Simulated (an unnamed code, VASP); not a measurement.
# Al16B16O47 (V_O hop (2.4 A)): VASP beside the unnamed code, part 2 of 3

One calculation is typed for both programs; each brings its own data sets. How far apart do they land? The unnamed-code run is a path of several images between two structures; VASP solves one of them, and the two are compared there.

VASP 6.6.1 and the unnamed code.

So far: Starting point; the unnamed code: path of images, PBEsol.

### Step 3. VASP: single point, PBEsol, pair 1

Level of this step: PBEsol; plane waves and PAW (Al, B, O) (VASP).

The same cell, functional and mesh now go to VASP, with its own data sets.

Lines of VASP's logs that name or quote its potential files are left out.

Contents of INCAR:

```
SYSTEM = Al16B16O47
PREC = Accurate
ENCUT = 520
EDIFF = 1E-06
NELM = 120
ISMEAR = 0
SIGMA = 0.01
LREAL = Auto
ALGO = Normal
GGA = PS
NBANDS = 244
LORBIT = 11
LWAVE = .FALSE.
LCHARG = .FALSE.
ISIF = 2
ISYM = 0
LASPH = .TRUE.
GGA_COMPAT = .FALSE.
EFERMI = MIDGAP
```

Contents of POSCAR:

```
Al16B16O47
1.0
    4.4753042488      2.5838181127      9.1582650590
   -4.4753042488      2.5838181127      9.1582650590
    0.0000000000     -5.1676362255      9.1582650590
Al B O
16 16 47
Direct
    0.9979821634      0.0016795656      0.0003636033
    0.2500080191      0.2490150140      0.2527245910
    0.9999936263      0.9983025681      0.5020855887
    0.2483374033      0.2509732018      0.7517254729
    0.0053778869      0.4924746023      0.0089877223
    0.2486905661      0.7481247667      0.2522924322
    0.9998844049      0.5005080218      0.5000601635
    0.2490094814      0.7493052994      0.7510505081
    0.4996138599      0.0040513514      0.9998692431
    0.7456823422      0.2599598351      0.2477950105
    0.4972992090      0.0016560356      0.4988750148
    0.7508004997      0.2488428953      0.7512583202
    0.4981729630      0.4985619868      0.0008372913
    0.7497597619      0.7486416256      0.2511499627
    0.5016073998      0.5016013667      0.4955693222
    0.7476448901      0.7569828028      0.7370674172
    0.1269651801      0.1201698879      0.1280175376
    0.3752130952      0.3759965056      0.3759097754
    0.1240180577      0.1248267179      0.6266355636
    0.3768934955      0.3751883600      0.8748895091
    0.1238290033      0.6253754625      0.1265499428
    0.3750426510      0.8742446886      0.3764454716
    0.1225718754      0.6234314539      0.6293614280
    0.3691196511      0.8769110489      0.8739722563
    0.6248093469      0.1243872805      0.1256185203
    0.8762023206      0.3723487557      0.3800336943
    0.6247600221      0.1269402369      0.6242923464
    0.8735767418      0.3765128829      0.8741147824
    0.6186302529      0.6403022990      0.0938256311
    0.8742754600      0.8784338365      0.3704049478
    0.6235882668      0.6246205988      0.6255712543
    0.8752683301      0.8725234888      0.8767821420
    0.1267489143      0.4706222946      0.2808350832
    0.4702100926      0.2785174272      0.1261525964
    0.2241217816      0.3726222998      0.0315790739
    0.3745690459      0.0290459454      0.2222675272
    0.0305045107      0.2175912323      0.3785057982
    0.2780827772      0.1249070462      0.4719311303
    0.1237609186      0.4694674703      0.7835654600
    0.4700540187      0.2804427760      0.6245780606
    0.2198047459      0.3767462544      0.5300125938
    0.3721146613      0.0311601886      0.7202356550
    0.0283968643      0.2225715956      0.8747204051
    0.2800772566      0.1239336826      0.9721322406
    0.1269402466      0.9658534894      0.2822337303
    0.4674507536      0.7860994802      0.1182515124
    0.2174563006      0.8762832398      0.0300981006
    0.3751214827      0.5302447909      0.2207351150
    0.0271763330      0.7225576584      0.3748915718
    0.2765818542      0.6253485331      0.4727614260
    0.1242452866      0.9703649669      0.7806437263
    0.4692423969      0.7794032090      0.6241258076
    0.2204445791      0.8734182849      0.5309715238
    0.3748374700      0.5289507910      0.7210705855
    0.0296985602      0.7181275091      0.8779523838
    0.2777596878      0.6244512005      0.9716881405
    0.9736164828      0.2749330356      0.1291675403
    0.7189431405      0.3758697058      0.0265340392
    0.8742425177      0.0330420561      0.2181568644
    0.5279157312      0.2208150463      0.3750496475
    0.7794296769      0.1256517799      0.4709950073
    0.6234549766      0.4702385779      0.7800553367
    0.9701772061      0.2796277310      0.6264074120
    0.7207642848      0.3732375216      0.5327297748
    0.8758978042      0.0272927063      0.7223472856
    0.5308324656      0.2204417251      0.8751881255
    0.7789531091      0.1244738073      0.9711228908
    0.6244346671      0.9701707141      0.2796068074
    0.9694430703      0.7797265834      0.1265453304
    0.7202023457      0.8736996191      0.0302540194
    0.8801150703      0.5263232582      0.2269379609
    0.5297268464      0.7205424765      0.3747877052
    0.7787233539      0.6252017245      0.4722205550
    0.6239301144      0.9712173408      0.7791335751
    0.9670328627      0.7779085143      0.6292151757
    0.7182691848      0.8788314527      0.5244207287
    0.8732597546      0.5321549011      0.7200316897
    0.5249709885      0.7218688866      0.8708415717
    0.7884108263      0.6058502774      0.9922231113
```

Contents of KPOINTS:

```
Points of the shifted mesh
1
Reciprocal
 0.2500000000  0.2500000000  0.2500000000 1
```

PAW data sets: Al, B and O (PBE family, release 64).

Started as:

```bash
$ export OMP_NUM_THREADS=3
$ mpirun -np 1 vasp_std
```

Numbers of over 12 decimals in the logs are rounded to 6 here.

The program printed:

```text
[banner, memory and clock lines left out]
running    1 mpi-ranks, on    1 nodes
[...]
Offloading initialized ...    1 GPUs detected
[...]
|                                                                             |
|               ----> ADVICE to this user running VASP <----                  |
|                                                                             |
|     You enforced a specific xc type in the INCAR file but a different       |
|     [... a line on the potential file left out ...]
|     I HOPE YOU KNOW WHAT YOU ARE DOING!                                     |
|                                                                             |

 LDA part: xc-table for (Slater+PW92), standard interpolation
 POSCAR, INCAR and KPOINTS ok, starting setup
[...]
entering main loop
       N       E                     dE             d eps       ncg     rms          rms(c)
DAV:   1     0.204603234229E+04    0.20460E+04   -0.20628E+05   488   0.150E+03
DAV:   2    -0.544085351155E+03   -0.25901E+04   -0.25141E+04   580   0.337E+02
DAV:   3    -0.687981659024E+03   -0.14390E+03   -0.14288E+03   576   0.819E+01
DAV:   4    -0.689650448817E+03   -0.16688E+01   -0.16641E+01   576   0.958E+00
[...]
DAV:  13    -0.636738304354E+03    0.48364E-04   -0.26275E-04   552   0.550E-02    0.196E-02
DAV:  14    -0.636738307908E+03   -0.35539E-05   -0.76901E-05   552   0.191E-02    0.114E-02
DAV:  15    -0.636738307124E+03    0.78402E-06   -0.40983E-06   496   0.623E-03
   1 F= -.63673831E+03 E0= -.63673831E+03  d E =0.000000E+00
```

Parts of OUTCAR (step 3):

```text
  Total        3.3074460      5.6879332     -0.1539034      0.7203136      0.4101199      1.1647805
  in kB        8.3397760     14.3422109     -0.3880699      1.8162819      1.0341236      2.9370118
  external PRESSURE =       7.4313057 kB  Pullay stress =       0.0000000 kB

 POSITION                                       TOTAL-FORCE (eV/Angst)
 -----------------------------------------------------------------------------------
      4.45876      2.58107      9.15850        -0.011038     -0.011597      0.014725
      0.00444     -0.01660      6.88470         0.006616      0.034285     -0.026055
      0.00757      2.56864     22.89916        -0.004315      0.005933     -0.017733
     -0.01180     -2.59452     11.45732        -0.005048      0.018736      0.008716
     -2.17991      1.23991      4.64178        -0.214263      0.129395     -0.219609
[...]
2.17376      1.31788     11.47931        -0.408140      0.060198      0.110953
      2.21815     -1.28880      9.13839         0.038265      0.012782      0.037359
      2.24641     -1.29933     16.03522        -0.010815     -0.016637     -0.021806
     -0.00174      2.57106      9.13603        -0.000007      0.018299      0.036171
      0.00500      2.57374     16.02285        -0.032091      0.025119      0.008481
      0.00003      0.03119     13.72621         0.057131      0.214704     -0.190889
     -0.04179      0.07879     20.53004         0.199217     -0.170369      0.321225
      0.03041     -0.02300      3.43575        -0.131817      0.025876      0.017346
[...]
-----------------------------------------------------------------------------------
    total drift:                                0.011594      0.014152     -0.006682

  FREE ENERGIE OF THE ION-ELECTRON SYSTEM (eV)
  ---------------------------------------------------
  free  energy   TOTEN  =      -636.7383071238 eV

  energy  without entropy=     -636.7383071238  energy(sigma->0) =     -636.73830712

[... 3 further parts left out ...]
[key lines of the parts left out:]
E-fermi :   9.0193
```

The run ends at a pressure of 0.74 GPa, with forces up to 4.9 eV/Å.

### Step 4. Comparison

Known differences besides the potentials themselves: fixed occupations in the unnamed code, narrow Gaussian smearing in VASP; the cutoff is 420 eV in the unnamed code and 520 eV in VASP (PREC = Accurate, projectors in real space); the unnamed code makes its cores anew for this functional, VASP keeps those of its PBE data sets. Total energies have different zeros and are not compared.

Forces on 8 of the 79 atoms, those with the largest forces and the largest differences (eV/Å; atoms numbered as in POSCAR):

```
atom        unnamed x, y, z           VASP x, y, z
Al10   -0.419, 0.052, 0.118   -0.408, 0.060, 0.111
Al16   0.198, -0.164, 0.320   0.199, -0.170, 0.321
 B29   1.590, -4.465, 1.128   1.615, -4.527, 1.086
 O46  -0.290, 0.528, -0.185  -0.386, 0.516, -0.175
 O71  -0.104, 0.063, -0.345  -0.151, 0.141, -0.339
 O74  0.203, -0.037, -0.122  0.250, -0.121, -0.120
 O78    0.271, 0.037, 0.628    0.363, 0.036, 0.629
 O79  -1.008, 2.900, -0.875  -0.929, 2.962, -0.840
```

The forces differ by 42 meV/Å r.m.s., which is 10.5 % of the r.m.s. force of 0.396 eV/Å (both taken over all components).

### Step 5. The unnamed code: path of images, PBEsol

A single point takes one fixed geometry, so differences don't come from the geometry; what else differs is listed under the comparison.

The unnamed-code run is a path of several images between two structures; VASP solves one of them, and the two are compared there.

This is the run of step 2 again, met here at its other cell.

### Step 6. VASP: single point, PBEsol, pair 2

The same cell, functional and mesh now go to VASP, with its own data sets.

INCAR is that of step 3.

Contents of POSCAR:

```
Al16B16O47
1.0
    4.4753042488      2.5838181127      9.1582650590
   -4.4753042488      2.5838181127      9.1582650590
    0.0000000000     -5.1676362255      9.1582650590
Al B O
16 16 47
Direct
    0.9982014201      0.0001351433      0.0010550244
    0.2493077333      0.2485198539      0.2539855516
    0.9997531798      0.9980744112      0.5022332798
    0.2472463811      0.2507437970      0.7524575788
    0.9982715808      0.4900700994      0.0156139239
    0.2533698337      0.7479324103      0.2493664063
    0.9991857591      0.5003711256      0.5013431701
    0.2470833639      0.7498804644      0.7534195573
    0.4995018796      0.0008568990      0.9998024387
    0.7594492825      0.2485021216      0.2394261207
    0.4975112721      0.0003321137      0.5009086640
    0.7497604438      0.2479440588      0.7530506783
    0.4971654939      0.4994462326      0.0007954179
    0.7498337701      0.7479693158      0.2521659199
    0.4913873046      0.5066579982      0.5123480863
    0.7413650331      0.7592268355      0.7436435698
    0.1319726302      0.1149130080      0.1278864368
    0.3754202103      0.3752586571      0.3768466992
    0.1236039211      0.1244659854      0.6272832251
    0.3744667870      0.3732874259      0.8798169377
    0.1226939039      0.6245536380      0.1282349811
    0.3742161288      0.8738527738      0.3768123280
    0.1211372832      0.6245721057      0.6297777715
    0.3662151710      0.8762752414      0.8746767449
    0.6239890501      0.1239119882      0.1266767282
    0.8765052353      0.3725770385      0.3817634054
    0.6231581906      0.1358045094      0.6183824542
    0.8732511095      0.3769299933      0.8732452094
    0.6433594044      0.6842813149      0.0191459177
    0.8748835946      0.8753354075      0.3732038160
    0.6230254162      0.6244860990      0.6268633680
    0.8738282857      0.8719202590      0.8772445490
    0.1277022609      0.4699069278      0.2824708208
    0.4695629844      0.2782595663      0.1274639744
    0.2212666721      0.3713713271      0.0344836186
    0.3744929391      0.0282181578      0.2231289464
    0.0294521082      0.2165658671      0.3805814912
    0.2781484684      0.1245971204      0.4728938417
    0.1190480408      0.4712484528      0.7857710169
    0.4696351120      0.2912105948      0.6157416620
    0.2203071324      0.3755544544      0.5304641893
    0.3713005033      0.0323879030      0.7206235605
    0.0275989505      0.2219647303      0.8756042340
    0.2822988344      0.1234680689      0.9703894886
    0.1297337651      0.9624624005      0.2833214591
    0.4707159142      0.7803791064      0.1186447630
    0.2144556145      0.8773935591      0.0316917956
    0.3792673011      0.5288752300      0.2219835280
    0.0283764456      0.7210940415      0.3758312959
    0.2785098193      0.6237982990      0.4742706244
    0.1236433688      0.9697967898      0.7814647376
    0.4684740222      0.7789373835      0.6233951160
    0.2205059528      0.8726866399      0.5320792141
    0.3714768637      0.5291767565      0.7265815497
    0.0266974418      0.7163314484      0.8797944179
    0.2756306423      0.6231368482      0.9734113435
    0.9796623826      0.2657433232      0.1302092080
    0.7188969539      0.3743127839      0.0278433147
    0.8748189731      0.0298444664      0.2191966949
    0.5311203054      0.2222103581      0.3743517014
    0.7778132671      0.1337712446      0.4635304166
    0.6228121104      0.4691535072      0.7807305633
    0.9694023745      0.2787060937      0.6269609789
    0.7178515262      0.3738682093      0.5325762315
    0.8754621323      0.0270071918      0.7229525111
    0.5291866827      0.2205913508      0.8768926190
    0.7782909933      0.1235263478      0.9723143737
    0.6236333797      0.9697962133      0.2808597936
    0.9685402722      0.7793533582      0.1276173849
    0.7193839492      0.8724227063      0.0312045704
    0.8840705746      0.5257208601      0.2315609288
    0.5290561686      0.7183516786      0.3756957543
    0.7779330308      0.6249916972      0.4735128821
    0.6199265284      0.9865894208      0.7714649085
    0.9680974081      0.7799251738      0.6271158160
    0.7182801149      0.8783574997      0.5259209568
    0.8731141715      0.5303964668      0.7195017308
    0.5148041321      0.7217250359      0.8684693089
    0.7597539842      0.5421924630      0.0931666947
```

KPOINTS is that of step 3.

The program printed:

```text
[banner, memory and clock lines left out]
running    1 mpi-ranks, on    1 nodes
[...]
Offloading initialized ...    1 GPUs detected
[...]
[... a notice as in an earlier step ...]

 LDA part: xc-table for (Slater+PW92), standard interpolation
 POSCAR, INCAR and KPOINTS ok, starting setup
[...]
entering main loop
       N       E                     dE             d eps       ncg     rms          rms(c)
DAV:   1     0.204899504641E+04    0.20490E+04   -0.20632E+05   488   0.150E+03
DAV:   2    -0.542259333485E+03   -0.25913E+04   -0.25034E+04   588   0.338E+02
DAV:   3    -0.688117949537E+03   -0.14586E+03   -0.14490E+03   568   0.825E+01
DAV:   4    -0.689820043038E+03   -0.17021E+01   -0.16972E+01   568   0.971E+00
[...]
DAV:  13    -0.635364782578E+03    0.10320E-04   -0.16987E-04   544   0.349E-02    0.232E-02
DAV:  14    -0.635364782704E+03   -0.12597E-06   -0.32525E-05   576   0.139E-02    0.867E-03
DAV:  15    -0.635364782803E+03   -0.98334E-07   -0.46973E-06   464   0.665E-03
   1 F= -.63536478E+03 E0= -.63536478E+03  d E =0.000000E+00
```

Parts of OUTCAR (step 6):

```text
  Total       16.4636010      4.0354906      6.8853850     -5.5758692     -5.1828025      0.3462428
  in kB       41.5132228     10.1755516     17.3616040    -14.0596399    -13.0685163      0.8730564
  external PRESSURE =      23.0167928 kB  Pullay stress =       0.0000000 kB

 POSITION                                       TOTAL-FORCE (eV/Angst)
 -----------------------------------------------------------------------------------
      4.46665      2.57407      9.15269         0.020715     -0.005018     -0.015263
      0.00353     -0.02621      6.88530        -0.006028      0.009616     -0.005179
      0.00751      2.56666     22.89622        -0.007717      0.034674     -0.019455
     -0.01565     -2.60171     11.45193        -0.015389      0.014713     -0.013422
      2.27436      3.76492     13.77362        -0.150776     -0.166332     -0.173534
     -2.21332      1.29855     11.45396         0.082027      0.139014      0.062106
      2.23235      1.28382     18.32477        -0.014120      0.006653      0.017825
     -2.25017     -1.31743     16.03048        -0.036319     -0.027021      0.026207
      2.23159     -3.87378     13.73887         0.091473      0.000904     -0.148293
      2.28664      1.36710     11.42381         0.280434      0.259071     -0.170990
      2.22503     -1.30218      9.14684         0.043172     -0.014160      0.051192
      2.24578     -1.31360     16.03388        -0.007354     -0.028061     -0.012943
     -0.01021      2.57095      9.13452        -0.028989      0.033795      0.007115
      0.00834      2.56695     16.02668        -0.008256      0.014249      0.015820
[...]
-----------------------------------------------------------------------------------
    total drift:                                0.035152      0.025579     -0.007086

  FREE ENERGIE OF THE ION-ELECTRON SYSTEM (eV)
  ---------------------------------------------------
  free  energy   TOTEN  =      -635.3647828028 eV

  energy  without entropy=     -635.3647828028  energy(sigma->0) =     -635.36478280

[... 2 parts as in an earlier step ...]

[... 1 further part left out ...]
[key lines of the parts left out:]
E-fermi :   8.7422
```

The run ends at a pressure of 2.30 GPa, with forces up to 2.0 eV/Å.

### Step 7. Differences

Forces on 8 of the 79 atoms, those with the largest forces and the largest differences (eV/Å; atoms numbered as in POSCAR):

```
atom        unnamed x, y, z           VASP x, y, z
Al10   0.287, 0.253, -0.176   0.280, 0.259, -0.171
Al15  -0.247, -0.281, 0.348  -0.246, -0.266, 0.346
 B29    0.236, 0.612, 0.209    0.205, 0.669, 0.162
 O40   -0.187, 0.314, 0.054   -0.273, 0.313, 0.049
 O49    0.046, 0.019, 0.028    0.144, 0.018, 0.030
 O61  -0.183, 0.253, -0.035  -0.137, 0.325, -0.034
 O74   -0.264, 0.285, 0.087   -0.208, 0.189, 0.086
 O79  0.253, -1.922, -0.015   0.348, -1.955, 0.013
```

The forces differ by 41 meV/Å r.m.s., which is 25.2 % of the r.m.s. force of 0.164 eV/Å (both taken over all components).

### Step 8. The unnamed code: path of images, PBEsol

With cell and atoms fixed, the geometry can't cause a difference; cores, projectors, grids and the points listed under the comparison can.

The unnamed-code run is a path of several images between two structures; VASP solves one of them, and the two are compared there.

This is the run of step 2 again, met here at its other cell.

(Part 2 of 3 ends here.)

[Lines on the potential files, build, host, timing and source positions are cut from VASP's logs without a mark.]

[Logs are printed without paths, hosts, clocks, repeated set-up lines and the standing remarks that a program may print on its own settings, such as how far it seeks lower states.]

[Hosts, paths, dates, database ids (printed as entryN), source tags and the programs' standing remarks are cut or masked in the printed files.]

[VASP runs that did not converge can be left out without a line of their own.]
